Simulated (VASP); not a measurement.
# Si (P6_3/mmc) in VASP: notebook

Si is run at these levels: r2SCAN; tasks: single point.

Everything below comes from runs of VASP 6.6.1. Logs are shortened: lines on timing, memory, paths and dates and some standing lists are left out, and cuts for length are marked.

## (1) The cell of the first run

The structure is hexagonal, space group P6_3/mmc (No. 194). The conventional cell has a = 3.774 Å, b = 3.774 Å, c = 6.399 Å, α = 90.00°, β = 90.00°, γ = 120.00°. Within 3.1 Å of Si (site symmetry 3m) lie 4 Si at 2.32 to 2.39 Å.

This isn't the form of Si at room conditions, which is diamond.

## (2) Single point, r2SCAN (biaxial strain in the a-b plane: -1.5 %)

The input, POSCAR:

```
Si
1.0
    3.7744297323      0.0000000000      0.0000000000
   -1.8872148661      3.2687520329      0.0000000000
    0.0000000000      0.0000000000      6.3988963159
Si
4
Direct
    0.3333333333      0.6666666667      0.0630908785
    0.6666666667      0.3333333333      0.5630908785
    0.3333333333      0.6666666667      0.4369091215
    0.6666666667      0.3333333333      0.9369091215
```

The input, INCAR.step1:

```
PREC = Accurate ; ENCUT = 520
ISMEAR = 0 ; SIGMA = 0.02
LREAL = F ; LASPH = T
NELM = 100 ; NBANDS = 16
GGA = PE ; ALGO = Normal
EDIFF = 1E-4 ; LWAVE = T
LCHARG = F
```

The input, INCAR.step2:

```
PREC = Accurate ; ENCUT = 520
EDIFF = 1E-7 ; ISMEAR = 0
SIGMA = 0.02 ; LREAL = F
LASPH = T ; NELM = 100
ALGO = Normal ; ISIF = 2
LWAVE = F ; LCHARG = T
METAGGA = R2SCAN ; LMIXTAU = T
LELF = T ; LVHAR = T
NBANDS = 16 ; ISTART = 1
```

The input, KPOINTS:

```
Automatic mesh
0
Gamma
  12 12 4
```

Potentials or basis: VASP PAW PBE potentials, release 64 (Si).

Started as:

```bash
cat potpaw_PBE.64/Si/POTCAR > POTCAR
cp INCAR.step1 INCAR
mpirun -np 1 vasp_std > vasp.out
cp INCAR.step2 INCAR
mpirun -np 1 vasp_std > vasp.out
```

OUTCAR:

```text
PREC = Accurate
   ENCUT = 520
   EDIFF = 1E-7
   ISMEAR = 0
   LREAL = F
   LASPH = T
   NELM = 100
   ISIF = 2
   METAGGA = R2SCAN
   ISTART = 1

 ion  position               nearest neighbor table
   1  0.333  0.667  0.063-   4 2.32   4 2.32   4 2.32   3 2.39
   2  0.667  0.333  0.563-   3 2.32   3 2.32   3 2.32   4 2.39
   3  0.333  0.667  0.437-   2 2.32   2 2.32   2 2.32   1 2.39
   4  0.667  0.333  0.937-   1 2.32   1 2.32   1 2.32   2 2.39

  LATTYP: Found a hexagonal cell.
 ALAT       =     3.7744297323
 C/A-ratio  =     1.6953279753

  Lattice vectors:

 A1 = (   3.7744297323,   0.0000000000,   0.0000000000)
 A2 = (  -1.8872148661,   3.2687520329,   0.0000000000)
 A3 = (   0.0000000000,   0.0000000000,   6.3988963159)

Analysis of symmetry for initial positions (statically):
=====================================================================
 Subroutine PRICEL returns:
 Original cell was already a primitive cell.

 Routine SETGRP: Setting up the symmetry group for a
 hexagonal supercell.

 Subroutine GETGRP returns: Found 24 space group operations
 (whereof 12 operations were pure point group operations)
 out of a pool of 24 trial point group operations.

The static configuration has the point symmetry D_3d.
 The point group associated with its full space group is D_6h.

Analysis of symmetry for dynamics (positions and initial velocities):
=====================================================================
 Subroutine PRICEL returns:
 Original cell was already a primitive cell.

 Routine SETGRP: Setting up the symmetry group for a
 hexagonal supercell.

 Subroutine GETGRP returns: Found 24 space group operations
 (whereof 12 operations were pure point group operations)
 out of a pool of 24 trial point group operations.

The dynamic configuration has the point symmetry D_3d.
 The point group associated with its full space group is D_6h.

 Subroutine INISYM returns: Found 24 space group operations
 (whereof 12 operations are pure point group operations),
 and found     1 'primitive' translations

----------------------------------------------------------------------------------------

                                     Primitive cell

  volume of cell :      78.9475

  direct lattice vectors                    reciprocal lattice vectors
     3.774429732  0.000000000  0.000000000     0.264940685  0.152963576  0.000000000
    -1.887214866  3.268752033  0.000000000     0.000000000  0.305927152  0.000000000
     0.000000000  0.000000000  6.398896316     0.000000000  0.000000000  0.156276950

  length of vectors
     3.774429732  3.774429732  6.398896316     0.305927152  0.305927152  0.156276950

  position of ions in fractional coordinates (direct lattice)
     0.333333333  0.666666667  0.063090878
     0.666666667  0.333333333  0.563090878
     0.333333333  0.666666667  0.436909122
     0.666666667  0.333333333  0.936909122

  ion indices of the primitive-cell ions
   primitive index   ion index
                 1           1
                 2           2
                 3           3
                 4           4

----------------------------------------------------------------------------------------

 KPOINTS: Automatic mesh

Automatic generation of k-mesh.
 Grid dimensions read from file:
 generate k-points for:   12   12    4

 Generating k-lattice:

  Cartesian coordinates                     Fractional coordinates (reciprocal lattice)
     0.022078390  0.012746965  0.000000000     0.083333333 -0.000000000  0.000000000
     0.000000000  0.025493929  0.000000000     0.000000000  0.083333333  0.000000000
     0.000000000  0.000000000  0.039069238     0.000000000  0.000000000  0.250000000

  Length of vectors
     0.025493929  0.025493929  0.039069238

  Shift w.r.t. Gamma in fractional coordinates (k-lattice)
     0.000000000  0.000000000  0.000000000

 Subroutine IBZKPT returns following result:
 ===========================================

 Found     57 irreducible k-points:

 Following reciprocal coordinates:
            Coordinates               Weight
  0.000000  0.000000  0.000000      1.000000
  0.083333 -0.000000  0.000000      6.000000
  0.166667  0.000000  0.000000      6.000000
  0.250000 -0.000000  0.000000      6.000000
  0.333333 -0.000000  0.000000      6.000000
  0.416667 -0.000000  0.000000      6.000000
[... 16 lines left out ...]
  0.250000 -0.000000  0.250000     12.000000
  0.333333 -0.000000  0.250000     12.000000
 [... further k-points ...]
   k-points           NKPTS =     57   k-points in BZ     NKDIM =     57   number of bands    NBANDS=     16
   number of dos      NEDOS =    301   number of ions     NIONS =      4
   total plane-waves  NPLWV =  37632
   dimension x,y,z NGX =    28 NGY =   28 NGZ =   48
   dimension x,y,z NGXF=    56 NGYF=   56 NGZF=   96
   ions per type =               4
   NGX,Y,Z   is equivalent  to a cutoff of  12.33, 12.33, 12.47 a.u.
   NGXF,Y,Z  is equivalent  to a cutoff of  24.67, 24.67, 24.94 a.u.
 SYSTEM =  unknown system
   PREC   = accura    normal or accurate (medium, high low for compatibility)
   ISTART =      1    job   : 0-new  1-cont  2-samecut
   ICHARG =      0    charge: 1-file 2-atom 10-const
   ISPIN  =      1    spin polarized calculation?
   LNONCOLLINEAR =      F non collinear calculations
   LSORBIT =      F    spin-orbit coupling
   LASPH  =      T    aspherical Exc in radial PAW
   ENCUT  =  520.0 eV  38.22 Ry    6.18 a.u.   7.02  7.02 11.90*2*pi/ulx,y,z
   NELM   =    100;   NELMIN=  2; NELMDL=  0     # of ELM steps
   EDIFF  = 0.1E-06   stopping-criterion for ELM
   LREAL  =      F    real-space projection
   EDIFFG = 0.1E-05   stopping-criterion for IOM
   NSW    =      0    number of steps for IOM
   IBRION =     -1    ionic relax: 0-MD 1-quasi-New 2-CG
   NFREE  =      0    steps in history (QN), initial steepest desc. (CG)
   ISIF   =      2    stress and relaxation
   ISYM   =      2    0-nonsym 1-usesym 2-fastsym
   POTIM  = 0.5000    time-step for ionic-motion
   TEBEG  =    0.0;   TEEND  =   0.0 temperature during run
   PSTRESS=    0.0 pullay stress
   NELECT =      16.0000    total number of electrons
   NUPDOWN=      -1.0000    fix difference up-down
   EMIN   =  10.00;   EMAX   =-10.00  energy-range for DOS
   EFERMI =   0.00;   METHOD = LEGACY
   ISMEAR =     0;   SIGMA  =   0.02  broadening in eV -4-tet -1-fermi 0-gaus
   EFERMI_NEDOS =   21; number of points for ismear=-14 and -15
   IALGO  =     38    algorithm
   IMIX   =      4    mixing-type and parameters
     AMIX     =   0.40;   BMIX     =  1.00
     AMIX_MAG =   1.60;   BMIX_MAG =  1.00
  volume/ion in A,a.u.               =      19.74       133.19
  Fermi-wavevector in a.u.,A,eV,Ry     =   0.961617  1.817192 12.581400  0.924707
  Thomas-Fermi vector in A             =   2.091004
   LORBIT       =      0    0 simple, 1 ext, 2 COOP (PROOUT), +10 PAW based schemes
   METAGGA = R2SCAN    functional components
   LHFCALC =     F    Hartree Fock is set to
   AEXX    =    0.0000 exact exchange contribution
   IVDW    =     0    specifies the selected vdW correction
   LEPSILON=     F    determine dielectric tensor
   LRPA    =     F    only Hartree local field effects (RPA)
 non-spin polarized calculation
 Gauss-broadening in eV      SIGMA  =   0.02
  energy-cutoff  :      520.00
  volume of cell :       78.95
 maximum number of plane-waves:      2144
 NGX is ok and might be reduce to    28
   NGX = 13   NGY = 13   NGZ = 23

 number of electron      16.0000000 magnetization

 Free energy of the ion-electron system (eV)
  ---------------------------------------------------
  ext. energy  EPLUGINS =         0.00000000
  ---------------------------------------------------
  free energy    TOTEN  =       -35.01755143 eV

  energy without entropy =      -35.01755143  energy(sigma->0) =      -35.01755143

 E-fermi :   6.2776     XC(G=0):  -9.9100

 val. band max:        6.1677466433   @ k =   0.0000   0.0000   0.0000
 cond. band min:       6.8521261111   @ k =   0.5000  -0.0000   0.0000
 fundamental gap:      0.6843794678
 Fermi energy:         6.2775978033

 k-point     1 :       0.0000    0.0000    0.0000
  band No.  band energies     occupation
      1      -6.7603      2.00000
      2      -4.4842      2.00000
      3      -1.4363      2.00000
      4       4.6645      2.00000
      5       4.6645      2.00000
      6       5.7223      2.00000
[... 8 lines left out ...]
     15      10.6367      0.00000
     16      12.5587      0.00000

 k-point     2 :       0.0833   -0.0000    0.0000
  band No.  band energies     occupation
      1      -6.6718      2.00000
      2      -4.3939      2.00000
      3      -1.3832      2.00000
      4       3.9611      2.00000
      5       4.4757      2.00000
      6       5.5409      2.00000
[... 8 lines left out ...]
     15      11.3097      0.00000
     16      12.0066      0.00000

 k-point     3 :       0.1667    0.0000    0.0000
  band No.  band energies     occupation
      1      -6.4082      2.00000
      2      -4.1247      2.00000
      3      -1.2500      2.00000
      4       2.6822      2.00000
      5       4.0589      2.00000
      6       4.2512      2.00000
[... 8 lines left out ...]
     15      11.8754      0.00000
     16      12.2701      0.00000

 k-point     4 :       0.2500   -0.0000    0.0000
  band No.  band energies     occupation
      1      -5.9775      2.00000
      2      -3.6831      2.00000
      3      -1.1625      2.00000
      4       1.5219      2.00000
      5       2.8417      2.00000
      6       3.6216      2.00000
[... 8 lines left out ...]
     15      12.7202      0.00000
     16      13.1436      0.00000
[... 324 lines left out ...]
 k-point    22 :       0.1667    0.0000    0.2500
  band No.  band energies     occupation
      1      -6.2036      2.00000
      2      -4.7303      2.00000
      3      -0.2842      2.00000
      4       2.8875      2.00000
      5       3.4223      2.00000
      6       4.2217      2.00000
[... 8 lines left out ...]
     15      11.9838      0.00000
     16      12.7440      0.00000

 k-point    23 :       0.2500   -0.0000    0.2500
  band No.  band energies     occupation
      1      -5.7741      2.00000
      2      -4.3028      2.00000
      3      -0.3071      2.00000
      4       1.8430      2.00000
      5       2.2202      2.00000
      6       3.7868      2.00000
[... 8 lines left out ...]
     15      12.5944      0.00000
     16      13.1236      0.00000

 k-point    24 :       0.3333   -0.0000    0.2500
  band No.  band energies     occupation
      1      -5.1998      2.00000
      2      -3.7389      2.00000
      3      -0.8657      2.00000
      4       0.9267      2.00000
      5       1.5691      2.00000
      6       3.4362      2.00000
[... 8 lines left out ...]
     15      13.7411      0.00000
     16      14.2674      0.00000

 [... further k-points ...]

------------------------ aborting loop because EDIFF is reached ----------------------------------------

  FORCE on cell =-STRESS in cart. coord.  units (eV):
  Direction    XX          YY          ZZ          XY          YZ          ZX
  --------------------------------------------------------------------------------------
  -------------------------------------------------------------------------------------
  Total        1.9305121      1.9305121     -0.9434003      0.0000000      0.0000000      0.0000000
  in kB       39.1782220     39.1782220    -19.1455648      0.0000000      0.0000000      0.0000000
  external PRESSURE =      19.7369597 kB  Pullay stress =       0.0000000 kB

 VOLUME and BASIS-vectors are now :
 -----------------------------------------------------------------------------
  energy-cutoff  :      520.00
  volume of cell :       78.95
      direct lattice vectors                 reciprocal lattice vectors
     3.774429732  0.000000000  0.000000000     0.264940685  0.152963576  0.000000000
    -1.887214866  3.268752033  0.000000000     0.000000000  0.305927152  0.000000000
     0.000000000  0.000000000  6.398896316     0.000000000  0.000000000  0.156276950

 POSITION                                       TOTAL-FORCE (eV/Angst)
 -----------------------------------------------------------------------------------
     -0.00000      2.17917      0.40371        -0.000000     -0.000000      0.259867
      1.88721      1.08958      3.60316         0.000000      0.000000      0.259867
     -0.00000      2.17917      2.79574        -0.000000     -0.000000     -0.259867
      1.88721      1.08958      5.99518         0.000000      0.000000     -0.259867
 -----------------------------------------------------------------------------------
    total drift:                               -0.000000      0.000000     -0.000000

  FREE ENERGIE OF THE ION-ELECTRON SYSTEM (eV)
  ---------------------------------------------------
  free  energy   TOTEN  =       -35.0175514318 eV

  energy  without entropy=      -35.0175514318  energy(sigma->0) =      -35.01755143
```

Wall time 3.1 min (1 thread of Intel Xeon Platinum 8259CL at 2.50GHz (Skylake/Cascade Lake), shared host); peak memory 0.21 GiB.

What came out:

```
Free energy            : -35.0176 eV
Pressure               : 2.0 GPa
Largest force          : 0.260 eV/Å
Band gap on the k mesh : 0.68 eV (least direct gap 1.72 eV)
```

Forces on the atoms (eV/Å):
```
Si   0.000  0.000  0.260
Si   0.000  0.000  0.260
Si   0.000  0.000 -0.260
Si   0.000  0.000 -0.260
```

Stress tensor (GPa, compression positive):
```
 3.92  0.00  0.00
 0.00  3.92  0.00
 0.00  0.00 -1.91
```

Caveat: the cell differs from its parent crystal (biaxial strain in the a-b plane: -1.5 %); the stress differs along the axes, from -2 to 4 GPa; semilocal functionals underestimate gaps, and a narrow one can read as zero; the PAW data sets were made with another functional, which shifts forces and pressure a little.

(Part 1 of 2 ends here.)
